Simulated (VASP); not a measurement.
# Si31S (a cell with a defect) in VASP: further runs, part 2 of 2

VASP 6.6.1.

## Step 4: Single point, PBE, collinear spin

File INCAR:

```
SYSTEM = Si31S
ALGO = Normal
EDIFF = 1E-6
ENCUT = 400
GGA = PE
GGA_COMPAT = .FALSE.
ISIF = 2
ISMEAR = -1
ISPIN = 2
LASPH = .TRUE.
LCHARG = .FALSE.
LORBIT = 11
LREAL = Auto
LWAVE = .FALSE.
MAGMOM = 0 0 0 0 0 0 0.05 0 0 0.05 0.05 0 0 0 0 0.05 0.01 0 0.01 0 0 0 0 0 0.01 0 0 0 0 0 0 0.04
NBANDS = 91
NELECT = 129.0
NELM = 200
NUPDOWN = 1.0
PREC = Accurate
SIGMA = 0.01
```

File KPOINTS:

```
k-points
0
G
  1 1 1
  0 0 0
```

File POSCAR:

```
Si31S
1.0
   -5.4697269702      5.4697269702      5.4697269702
    5.4697269702     -5.4697269702      5.4697269702
    5.4697269702      5.4697269702     -5.4697269702
Si S
31 1
Direct
   -0.0006016613     -0.0003856396      0.2495868809
   -0.0004618252      0.2501677174     -0.0004076492
    0.0001488117      0.4999804330      0.7497894527
    0.0001935491      0.7503426405      0.4998152200
    0.2497098662     -0.0003374005     -0.0006854533
    0.2490444249      0.2494794725      0.7496821243
    0.2406721602      0.4998591723      0.4997672071
    0.2490167535      0.7497376340      0.2490790926
    0.4997714028      0.0002918366      0.7498221381
    0.4995738366      0.2408462241      0.4997082733
    0.4997999602      0.5000379482      0.2407028660
    0.4997551210      0.7503405645      0.0003101310
    0.7499088461      0.0003652084      0.4996385413
    0.7496006094      0.2494943502      0.2491656879
    0.7498260442      0.4998908943      0.0000070588
    0.7589872567      0.7594196717      0.7591397407
   -0.0003591173     -0.0001016123      0.4996130123
   -0.0008548426      0.2481313600      0.2479398903
   -0.0004661855      0.4998656435     -0.0005597013
    0.0002548822      0.7487341285      0.7484515225
    0.2478896169     -0.0006556848      0.2478157983
    0.2479559675      0.2482517506     -0.0007137214
    0.2512647533      0.4999908469      0.7517038503
    0.2510392655      0.7516690742      0.4995403673
    0.4996809551     -0.0001080282     -0.0004838399
    0.4993715720      0.2512085801      0.7515354454
    0.4994925096      0.7517749223      0.2510922294
    0.7486602307      0.0007947237      0.7485373870
    0.7514884575      0.2513127287      0.4995446699
    0.7516928461      0.5000103146      0.2511475414
    0.7483248335      0.7486722455      0.0003158862
    0.4996342825      0.4999588999      0.4996481989
```

Potentials or basis: VASP PAW PBE potentials, release 64 (Si, S).

Launch:

```console
$ cat potpaw_PBE.64/Si/POTCAR potpaw_PBE.64/S/POTCAR > POTCAR
$ mpirun -np 1 vasp_gam > vasp.out
```

OUTCAR:

```text
SYSTEM = Si31S
   EDIFF = 1E-6
   ENCUT = 400
   GGA = PE
   ISIF = 2
   ISMEAR = -1
   ISPIN = 2
   LASPH = .TRUE.
   LORBIT = 11
   LREAL = Auto
   NELECT = 129.0
   NELM = 200
   NUPDOWN = 1.0
   PREC = Accurate

 ion  position               nearest neighbor table
   1  0.999  1.000  0.250-  18 2.36  21 2.36  17 2.37  31 2.37
   2  1.000  0.250  1.000-  18 2.36  22 2.36  19 2.37  28 2.37
   3  0.000  0.500  0.750-  20 2.36  29 2.36  19 2.37  23 2.37
   4  0.000  0.750  0.500-  20 2.36  30 2.36  17 2.37  24 2.37
   5  0.250  1.000  0.999-  22 2.36  21 2.36  25 2.37  20 2.37
   6  0.249  0.249  0.750-  23 2.36  26 2.36  17 2.37  22 2.37
[... 24 lines left out ...]
  31  0.748  0.749  0.000-  16 2.35  12 2.36  15 2.36   1 2.37
  32  0.500  0.500  0.500-   7 2.45  11 2.45  10 2.45  16 2.46

  LATTYP: Found a body centered cubic cell.
 ALAT       =    10.9394539404

  Lattice vectors:

 A1 = (  -5.4697269702,   5.4697269702,   5.4697269702)
 A2 = (   5.4697269702,  -5.4697269702,   5.4697269702)
 A3 = (   5.4697269702,   5.4697269702,  -5.4697269702)

Analysis of symmetry for initial positions (statically):
=====================================================================
 Subroutine PRICEL returns:
 Original cell was already a primitive cell.

 Routine SETGRP: Setting up the symmetry group for a
 body centered cubic supercell.

 Subroutine GETGRP returns: Found  1 space group operations
 (whereof  1 operations were pure point group operations)
 out of a pool of 48 trial point group operations.

The static configuration has the point symmetry C_1 .

Analysis of symmetry for dynamics (positions and initial velocities):
=====================================================================
 Subroutine PRICEL returns:
 Original cell was already a primitive cell.

 Routine SETGRP: Setting up the symmetry group for a
[... 218 lines left out ...]
      4      -4.3545      1.00000
      5      -4.3533      1.00000
      6      -4.1336      1.00000
[... 68 lines left out ...]
     75       8.0553      0.00000
     76       8.0560      0.00000
 Fermi energy:         5.6860673301

 spin component 2

 k-point     1 :       0.0000    0.0000    0.0000
  band No.  band energies     occupation
      1      -8.8295      1.00000
      2      -5.9390      1.00000
      3      -4.2957      1.00000
      4      -4.2947      1.00000
      5      -4.2937      1.00000
      6      -4.1147      1.00000
[... 68 lines left out ...]
     75       8.0983      0.00000
     76       8.0992      0.00000
 [bands above 76 left out]

------------------------ aborting loop because EDIFF is reached ----------------------------------------

  FORCE on cell =-STRESS in cart. coord.  units (eV):
  Direction    XX          YY          ZZ          XY          YZ          ZX
  --------------------------------------------------------------------------------------
  -------------------------------------------------------------------------------------
  Total       -7.0554966     -7.0620466     -7.0504815      0.0421262      0.0100988      0.0518140
  in kB      -17.2695585    -17.2855908    -17.2572831      0.1031111      0.0247185      0.1268238
  external PRESSURE =     -17.2708108 kB  Pullay stress =       0.0000000 kB

 VOLUME and BASIS-vectors are now :
 -----------------------------------------------------------------------------
  energy-cutoff  :      400.00
  volume of cell :      654.57
      direct lattice vectors                 reciprocal lattice vectors
    -5.469726970  5.469726970  5.469726970     0.000000000  0.091412241  0.091412241
     5.469726970 -5.469726970  5.469726970     0.091412241  0.000000000  0.091412241
     5.469726970  5.469726970 -5.469726970     0.091412241  0.091412241  0.000000000

 POSITION                                       TOTAL-FORCE (eV/Angst)
 -----------------------------------------------------------------------------------
      1.36635      1.36399      9.56888        -0.157698     -0.155393      0.134275
      1.36865      9.56635      1.36805        -0.160594      0.136132     -0.160016
      6.83509      1.36720     -1.36557        -0.155112     -0.134764      0.153170
      6.83696     -1.36926      1.37138        -0.159891      0.158397     -0.136735
      9.56801      1.36394      1.36775         0.139699     -0.154119     -0.158861
      4.10294      4.09818     -1.37377         0.157984      0.163863      0.143566
[... 24 lines left out ...]
      0.00363     -0.00017      8.18644         0.011539      0.017307     -0.061704
      2.73471      2.73116      2.73456        -0.002825     -0.000987      0.000382
 -----------------------------------------------------------------------------------
    total drift:                               -0.002531     -0.015119      0.000531

  FREE ENERGIE OF THE ION-ELECTRON SYSTEM (eV)
  ---------------------------------------------------
  free  energy   TOTEN  =      -173.2245437115 eV

  energy  without entropy=     -173.2245435355  energy(sigma->0) =     -173.22454362

 total charge

# of ion       s       p       d       tot
------------------------------------------
    1        0.733   0.939   0.000   1.672
    2        0.734   0.939   0.000   1.672
    3        0.733   0.939   0.000   1.672
    4        0.733   0.939   0.000   1.672
    5        0.734   0.939   0.000   1.672
    6        0.734   0.939   0.000   1.673
[... 24 lines left out ...]
   31        0.733   0.942   0.000   1.675
   32        1.358   2.323   0.000   3.681
--------------------------------------------------
tot         24.227  31.162   0.000  55.389

 magnetization (x)

# of ion       s       p       d       tot
------------------------------------------
    1       -0.000   0.002   0.000   0.002
    2       -0.000   0.002   0.000   0.002
    3       -0.000   0.002   0.000   0.002
    4       -0.000   0.002   0.000   0.002
    5       -0.000   0.002   0.000   0.002
    6       -0.000   0.002   0.000   0.002
[... 24 lines left out ...]
   31       -0.001  -0.002   0.000  -0.003
   32        0.046  -0.009   0.000   0.037
--------------------------------------------------
tot          0.096   0.130   0.000   0.226
```

OSZICAR:

```text
N       E                     dE             d eps       ncg     rms          rms(c)
DAV:   1     0.563878953815E+03    0.56388E+03   -0.47759E+04   364   0.101E+03
DAV:   2    -0.109466042349E+03   -0.67334E+03   -0.62268E+03   512   0.185E+02
DAV:   3    -0.174737085406E+03   -0.65271E+02   -0.63618E+02   440   0.548E+01
DAV:   4    -0.176602224302E+03   -0.18651E+01   -0.18557E+01   448   0.114E+01
DAV:   5    -0.176643808533E+03   -0.41584E-01   -0.41545E-01   456   0.169E+00    0.205E+01
DAV:   6    -0.174192806718E+03    0.24510E+01   -0.19077E+00   456   0.384E+00    0.125E+01
DAV:   7    -0.173185663335E+03    0.10071E+01   -0.33834E+00   432   0.411E+00    0.463E+00
DAV:   8    -0.173220741203E+03   -0.35078E-01   -0.38041E-01   392   0.147E+00    0.220E+00
DAV:   9    -0.173216241638E+03    0.44996E-02   -0.59053E-02   456   0.705E-01    0.954E-01
DAV:  10    -0.173222268968E+03   -0.60273E-02   -0.29765E-02   408   0.413E-01    0.318E-01
DAV:  11    -0.173223465102E+03   -0.11961E-02   -0.28614E-03   416   0.129E-01    0.196E-01
DAV:  12    -0.173224332503E+03   -0.86740E-03   -0.96624E-04   424   0.757E-02    0.817E-02
DAV:  13    -0.173224523653E+03   -0.19115E-03   -0.30454E-04   392   0.469E-02    0.416E-02
DAV:  14    -0.173224537930E+03   -0.14277E-04   -0.33273E-05   432   0.149E-02    0.168E-02
DAV:  15    -0.173224541624E+03   -0.36934E-05   -0.44783E-06   408   0.569E-03    0.516E-03
DAV:  16    -0.173224543449E+03   -0.18248E-05   -0.12232E-06   232   0.290E-03    0.324E-03
DAV:  17    -0.173224543712E+03   -0.26292E-06   -0.44639E-07   200   0.182E-03
   1 F= -.17322454E+03 E0= -.17322454E+03  d E =-.176061E-06  mag=     1.0000
```

Run time: 2 min. Hardware: 1 thread of Intel Xeon Platinum 8559C (Emerald Rapids), shared host; peak memory 0.72 GiB.

Results:

```yaml
Free_energy: -173.2245 eV
Largest_force: 0.435 eV/Å
Net_moment: 1.00 μB per cell
Site_moments: Si +0.00, +0.04, +0.01, -0.00 (each value once); S +0.04 μB
Valence_electrons_inside_the_program's_atomic_spheres: Si 1.67, 1.62, 1.69, 1.68 (each value once); S 3.68
```

Forces in eV/Å, atoms in the order of the input:
```
Si  -0.158 -0.155  0.134
Si  -0.161  0.136 -0.160
Si  -0.155 -0.135  0.153
Si  -0.160  0.158 -0.137
Si   0.140 -0.154 -0.159
Si   0.158  0.164  0.144
Si   0.254 -0.249 -0.243
Si   0.163  0.143  0.162
Si  -0.134 -0.160  0.156
Si  -0.249  0.259 -0.245
Si  -0.250 -0.246  0.251
Si  -0.138  0.154 -0.155
Si   0.156 -0.154 -0.135
Si   0.144  0.159  0.159
Si   0.155 -0.136 -0.156
Si   0.242  0.251  0.251
Si  -0.004 -0.015 -0.006
Si  -0.064 -0.012 -0.012
Si  -0.003 -0.014 -0.005
Si  -0.062  0.012  0.011
Si  -0.012 -0.067 -0.009
Si  -0.014 -0.011 -0.068
Si   0.017  0.056 -0.014
Si   0.018 -0.010  0.058
Si  -0.005 -0.008 -0.004
Si   0.057  0.017 -0.006
Si   0.062 -0.008  0.015
Si   0.012 -0.062  0.011
Si  -0.008  0.013  0.058
Si  -0.013  0.059  0.014
Si   0.012  0.017 -0.062
S   -0.003 -0.001  0.000
```

Caveat: the k points lie up to 0.81 Å⁻¹ apart; the cell carries a net charge on a neutralising background, which shifts energy and pressure; the cell is charged against a uniform background, so pressure and absolute levels hang on convention; the total moment is fixed, so each spin has its own Fermi level.
